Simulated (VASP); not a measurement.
# TiPd (P4/mmm) in VASP: a series of runs

TiPd is run at these levels: LDA, BLYP, PBEsol; tasks: single point.

Everything below comes from runs of VASP 6.6.1. Logs are shortened: lines on timing, memory, paths and dates and some standing lists are left out, and cuts for length are marked.

### Step 1. The cell of the first run

The structure is tetragonal, space group P4/mmm (No. 123). Conventional cell: a = 2.815 Å, b = 2.815 Å, c = 3.866 Å, α = 90.00°, β = 90.00°, γ = 90.00°. Ti (site symmetry 4/mmm) has 8 Pd at 2.77 Å and 4 Ti at 2.81 Å within 3.7 Å. Pd (site symmetry 4/mmm) has 8 Ti at 2.77 Å and 4 Pd at 2.81 Å within 3.7 Å.

### Step 2. Single point, LDA

The input, INCAR:

```
PREC = Accurate ; ENCUT = 500
EDIFF = 1E-6 ; ISMEAR = -1
SIGMA = 0.1 ; LREAL = False
LASPH = True ; NELM = 120
ALGO = Normal ; ISIF = 2
LWAVE = False ; LCHARG = True
GGA = CA ; LELF = True
LVHAR = True ; NBANDS = 18
GGA_COMPAT = False
```

The input, KPOINTS:

```
regular mesh
0
Gamma
  7 7 6
```

The input, POSCAR:

```
TiPd
1.0
    2.8147090000      0.0000000000      0.0000000000
    0.0000000000      2.8147090000      0.0000000000
    0.0000000000      0.0000000000      3.8657640000
Ti Pd
1 1
Direct
    0.0000000000      0.0000000000      0.0000000000
    0.5000000000      0.5000000000      0.5000000000
```

Potentials or basis: VASP PAW LDA potentials, release 64 (Ti_sv, Pd).

Started as:

```console
> cat potpaw_LDA.64/Ti_sv/POTCAR potpaw_LDA.64/Pd/POTCAR > POTCAR
> mpirun -np 1 vasp_std > vasp.out
```

OUTCAR:

```text
PREC = Accurate
   ENCUT = 500
   EDIFF = 1E-6
   ISMEAR = -1
   LREAL = False
   LASPH = True
   NELM = 120
   ISIF = 2
   GGA = CA

 ion  position               nearest neighbor table
   1  0.000  0.000  0.000-   2 2.77   2 2.77   2 2.77   2 2.77   2 2.77   2 2.77   2 2.77   2 2.77

   2  0.500  0.500  0.500-   1 2.77   1 2.77   1 2.77   1 2.77   1 2.77   1 2.77   1 2.77   1 2.77

  LATTYP: Found a simple tetragonal cell.
 ALAT       =     2.8147090000
 C/A-ratio  =     1.3734151559

  Lattice vectors:

 A1 = (   2.8147090000,   0.0000000000,   0.0000000000)
 A2 = (   0.0000000000,   2.8147090000,   0.0000000000)
 A3 = (   0.0000000000,   0.0000000000,   3.8657640000)

Analysis of symmetry for initial positions (statically):
=====================================================================
 Subroutine PRICEL returns:
 Original cell was already a primitive cell.

 Routine SETGRP: Setting up the symmetry group for a
 simple tetragonal supercell.

 Subroutine GETGRP returns: Found 16 space group operations
 (whereof 16 operations were pure point group operations)
 out of a pool of 16 trial point group operations.

The static configuration has the point symmetry D_4h.

Analysis of symmetry for dynamics (positions and initial velocities):
=====================================================================
 Subroutine PRICEL returns:
 Original cell was already a primitive cell.

 Routine SETGRP: Setting up the symmetry group for a
 simple tetragonal supercell.

 Subroutine GETGRP returns: Found 16 space group operations
 (whereof 16 operations were pure point group operations)
 out of a pool of 16 trial point group operations.

The dynamic configuration has the point symmetry D_4h.

 Subroutine INISYM returns: Found 16 space group operations
 (whereof 16 operations are pure point group operations),
 and found     1 'primitive' translations

----------------------------------------------------------------------------------------

                                     Primitive cell

  volume of cell :      30.6269

  direct lattice vectors                    reciprocal lattice vectors
     2.814709000  0.000000000  0.000000000     0.355276513  0.000000000  0.000000000
[... 74 lines left out ...]
   NGX,Y,Z   is equivalent  to a cutoff of  14.18, 14.18, 12.04 a.u.
   NGXF,Y,Z  is equivalent  to a cutoff of  28.35, 28.35, 24.08 a.u.
 SYSTEM =  unknown system
   PREC   = accura    normal or accurate (medium, high low for compatibility)
   ISTART =      0    job   : 0-new  1-cont  2-samecut
   ICHARG =      2    charge: 1-file 2-atom 10-const
   ISPIN  =      1    spin polarized calculation?
   LNONCOLLINEAR =      F non collinear calculations
   LSORBIT =      F    spin-orbit coupling
   LASPH  =      T    aspherical Exc in radial PAW
   ENCUT  =  500.0 eV  36.75 Ry    6.06 a.u.   5.13  5.13  7.05*2*pi/ulx,y,z
   NELM   =    120;   NELMIN=  2; NELMDL= -5     # of ELM steps
   EDIFF  = 0.1E-05   stopping-criterion for ELM
   LREAL  =      F    real-space projection
[... 7 lines left out ...]
   TEBEG  =    0.0;   TEEND  =   0.0 temperature during run
   PSTRESS=    0.0 pullay stress
   NELECT =      22.0000    total number of electrons
   NUPDOWN=      -1.0000    fix difference up-down
   EMIN   =  10.00;   EMAX   =-10.00  energy-range for DOS
   EFERMI =   0.00;   METHOD = LEGACY
   ISMEAR =    -1;   SIGMA  =   0.10  broadening in eV -4-tet -1-fermi 0-gaus
   EFERMI_NEDOS =   21; number of points for ismear=-14 and -15
   IALGO  =     38    algorithm
   IMIX   =      4    mixing-type and parameters
     AMIX     =   0.40;   BMIX     =  1.00
     AMIX_MAG =   1.60;   BMIX_MAG =  1.00
  volume/ion in A,a.u.               =      15.31       103.34
  Fermi-wavevector in a.u.,A,eV,Ry     =   1.466161  2.770642 29.247459  2.149628
  Thomas-Fermi vector in A             =   2.581931
   LORBIT       =      0    0 simple, 1 ext, 2 COOP (PROOUT), +10 PAW based schemes
   GGA     = CA    functional components
   LHFCALC =     F    Hartree Fock is set to
   AEXX    =    0.0000 exact exchange contribution
   IVDW    =     0    specifies the selected vdW correction
   LEPSILON=     F    determine dielectric tensor
   LRPA    =     F    only Hartree local field effects (RPA)
 non-spin polarized calculation
  energy-cutoff  :      500.00
  volume of cell :       30.63
 maximum number of plane-waves:       788
 NGX is ok and might be reduce to    24
   NGX = 11   NGY = 11   NGZ = 15

 number of electron      22.0000005 magnetization

 Free energy of the ion-electron system (eV)
  ---------------------------------------------------
  ext. energy  EPLUGINS =         0.00000000
  ---------------------------------------------------
  free energy    TOTEN  =       -16.21264068 eV

  energy without entropy =      -16.13179523  energy(sigma->0) =      -16.17221796

 E-fermi :   9.8101     XC(G=0): -12.8569

 val. band max:        9.7968193335   @ k =   0.2857   0.0000   0.5000
 cond. band min:       9.8330392256   @ k =   0.4286   0.4286   0.3333
 fundamental gap:      0.0362198921
 Fermi energy:         9.8100961588

 k-point     1 :       0.0000    0.0000    0.0000
  band No.  band energies     occupation
      1     -46.5552      2.00000
      2     -23.2482      2.00000
      3     -22.8826      2.00000
      4     -22.8826      2.00000
      5       2.5425      2.00000
      6       4.4842      2.00000
[... 481 lines left out ...]
      5       4.6795      2.00000
      6       4.8593      2.00000
[... 10 lines left out ...]
     17      17.4108      0.00000
     18      19.3034      0.00000

 [... further k-points ...]

------------------------ aborting loop because EDIFF is reached ----------------------------------------

  FORCE on cell =-STRESS in cart. coord.  units (eV):
  Direction    XX          YY          ZZ          XY          YZ          ZX
  --------------------------------------------------------------------------------------
  -------------------------------------------------------------------------------------
  Total       -1.5422503     -1.5422503     -1.8037582      0.0000000      0.0000000      0.0000000
  in kB      -80.6794822    -80.6794822    -94.3597008      0.0000000      0.0000000      0.0000000
  external PRESSURE =     -85.2395551 kB  Pullay stress =       0.0000000 kB

 VOLUME and BASIS-vectors are now :
 -----------------------------------------------------------------------------
  energy-cutoff  :      500.00
  volume of cell :       30.63
      direct lattice vectors                 reciprocal lattice vectors
     2.814709000  0.000000000  0.000000000     0.355276513  0.000000000  0.000000000
     0.000000000  2.814709000  0.000000000     0.000000000  0.355276513  0.000000000
     0.000000000  0.000000000  3.865764000     0.000000000  0.000000000  0.258681078

 POSITION                                       TOTAL-FORCE (eV/Angst)
 -----------------------------------------------------------------------------------
      0.00000      0.00000      0.00000         0.000000      0.000000      0.000000
      1.40735      1.40735      1.93288         0.000000      0.000000      0.000000
 -----------------------------------------------------------------------------------
    total drift:                                0.000000      0.000000     -0.000000

  FREE ENERGIE OF THE ION-ELECTRON SYSTEM (eV)
  ---------------------------------------------------
  free  energy   TOTEN  =       -16.2126406802 eV

  energy  without entropy=      -16.1317952308  energy(sigma->0) =      -16.17221796
```

It took 25 s on 1 thread of Intel Xeon 8259CL, shared host; peak memory 0.15 GiB.

What came out:

```yaml
Free_energy: -16.2126 eV
Pressure: -8.5 GPa
Band_gap_on_the_k_mesh: zero (bands 11 and 12 overlap by 2.85 eV)
```

Caveat: the cell stands under tension.

### Step 3. Single point, BLYP

The input, INCAR:

```
SYSTEM = TiPd
PREC     = Accurate       ! precision mode
ENCUT    = 500            ! plane-wave cutoff, eV
EDIFF    = 1E-6           ! SCF threshold, eV
ISMEAR   = -1             ! smearing method
SIGMA    = 0.1            ! smearing width, eV
LREAL    = .False.        ! projectors in reciprocal space
LASPH    = .True.         ! aspherical terms in the spheres
NELM     = 120            ! most SCF steps
ALGO     = Normal         ! electronic algorithm
ISIF     = 2              ! what is computed and relaxed
LWAVE    = .False.        ! write WAVECAR
LCHARG   = .True.         ! write CHGCAR
GGA      = B5             ! functional
ALDAX    = 1.0          
AGGAX    = 1.0          
AGGAC    = 1.0          
ALDAC    = 0.0          
LELF     = .True.         ! ELF
LVHAR    = .True.       
NBANDS   = 18             ! bands
GGA_COMPAT= .False.
```

The input, KPOINTS:

```
regular mesh
0
Gamma
  7 7 6
  0 0 0
```

POSCAR is that of step 2.

Potentials or basis: VASP PAW PBE potentials, release 64 (Ti_sv, Pd).

Started as:

```console
> cat potpaw_PBE.64/Ti_sv/POTCAR potpaw_PBE.64/Pd/POTCAR > POTCAR
> mpirun -np 1 vasp_std > vasp.out
```

Run time: 44 s. Hardware: 1 thread of Intel Xeon 8259CL, shared host; peak memory 0.16 GiB.

The run converged. Its results:

```yaml
Free_energy: -12.1894 eV
Pressure: 10.5 GPa
Band_gap_on_the_k_mesh: zero (bands 11 and 12 overlap by 2.98 eV)
```

Stress tensor (GPa, compression positive):
```
11.13  0.00  0.00
 0.00 11.13  0.00
 0.00  0.00  9.13
```

Levels at points of the mesh, in eV from the Fermi level:
```tsv
k point	band 9	band 10	band 11	band 12	band 13	band 14
(0.00, 0.00, 0.00)	-2.93	-1.86	-0.52	0.61	2.61	2.61
(0.00, 0.00, 0.50)	-2.65	-2.59	-1.80	-1.11	1.04	1.61
```

Caveat: the cell stands under pressure; the PAW data sets were made with another functional, which shifts forces and pressure a little.

### Step 4. Single point, PBEsol

The input, INCAR:

```
ALGO     = Normal         # electronic algorithm
EDIFF    = 1E-6           # SCF threshold, eV
ENCUT    = 500            # plane-wave cutoff, eV
GGA      = PS             # functional
GGA_COMPAT= F            
ISIF     = 2              # what is computed and relaxed
ISMEAR   = -1             # smearing method
LASPH    = T              # aspherical terms in the spheres
LCHARG   = T              # write CHGCAR
LELF     = T              # ELF
LREAL    = F              # projectors in reciprocal space
LVHAR    = T            
LWAVE    = F              # write WAVECAR
NBANDS   = 18             # bands
NELM     = 120            # most SCF steps
PREC     = Accurate       # precision mode
SIGMA    = 0.1            # smearing width, eV
```

The input, KPOINTS:

```
k-points
0
Gamma
  7 7 6
```

POSCAR is that of step 3.

Started as:

```console
> cat potpaw_PBE.64/Ti_sv/POTCAR potpaw_PBE.64/Pd/POTCAR > POTCAR
> mpirun -np 1 vasp_std > vasp.out
```

It took 29 s on 1 thread of Intel Xeon 8259CL, shared host; peak memory 0.16 GiB.

The run converged. Its results:

```yaml
Free_energy: -15.4605 eV
Pressure: -3.8 GPa
Band_gap_on_the_k_mesh: zero (bands 11 and 12 overlap by 2.82 eV)
```

Stress tensor (GPa, compression positive):
```
-3.38  0.00  0.00
 0.00 -3.38  0.00
 0.00  0.00 -4.67
```

Levels at points of the mesh, in eV from the Fermi level:
| k point | band 7 | band 8 | band 9 | band 10 | band 11 | band 12 | band 13 | band 14 | band 15 | band 16 |
| --- | --- | --- | --- | --- | --- | --- | --- | --- | --- | --- |
| (0.00, 0.00, 0.00) | -5.16 | -2.90 | -2.90 | -1.83 | -0.47 | 0.63 | 2.71 | 2.71 | 3.00 | 3.10 |
| (0.00, 0.00, 0.50) | -4.24 | -2.62 | -2.62 | -2.62 | -1.76 | -1.09 | 1.03 | 1.69 | 1.69 | 2.87 |

Caveat: the cell stands under tension; the PAW data sets were made with another functional, which shifts forces and pressure a little.

### Step 5. Overview

```csv
level,potentials or basis,gap on the mesh (eV),pressure (GPa)
LDA,"VASP PAW LDA potentials, release 64 (Ti_sv, Pd)",none,-8.5
BLYP,"VASP PAW PBE potentials, release 64 (Ti_sv, Pd)",none,10.5
PBEsol,"VASP PAW PBE potentials, release 64 (Ti_sv, Pd)",none,-3.8
```

Alike in all rows: task single point; no spin polarisation; cell as given; k mesh 7 × 7 × 6; cutoff (eV) 500; smearing fermi-dirac 0.1 eV.

Caveats: the cell stands under tension (at least some runs); the PAW data sets were made with another functional, which shifts forces and pressure a little (at least some runs); the cell stands under pressure (at least some runs).

Total energies depend on the potentials used, so only differences within one code and one set of settings carry meaning.

The gap in the log of VASP goes by the Fermi energy; the results here count the filled bands.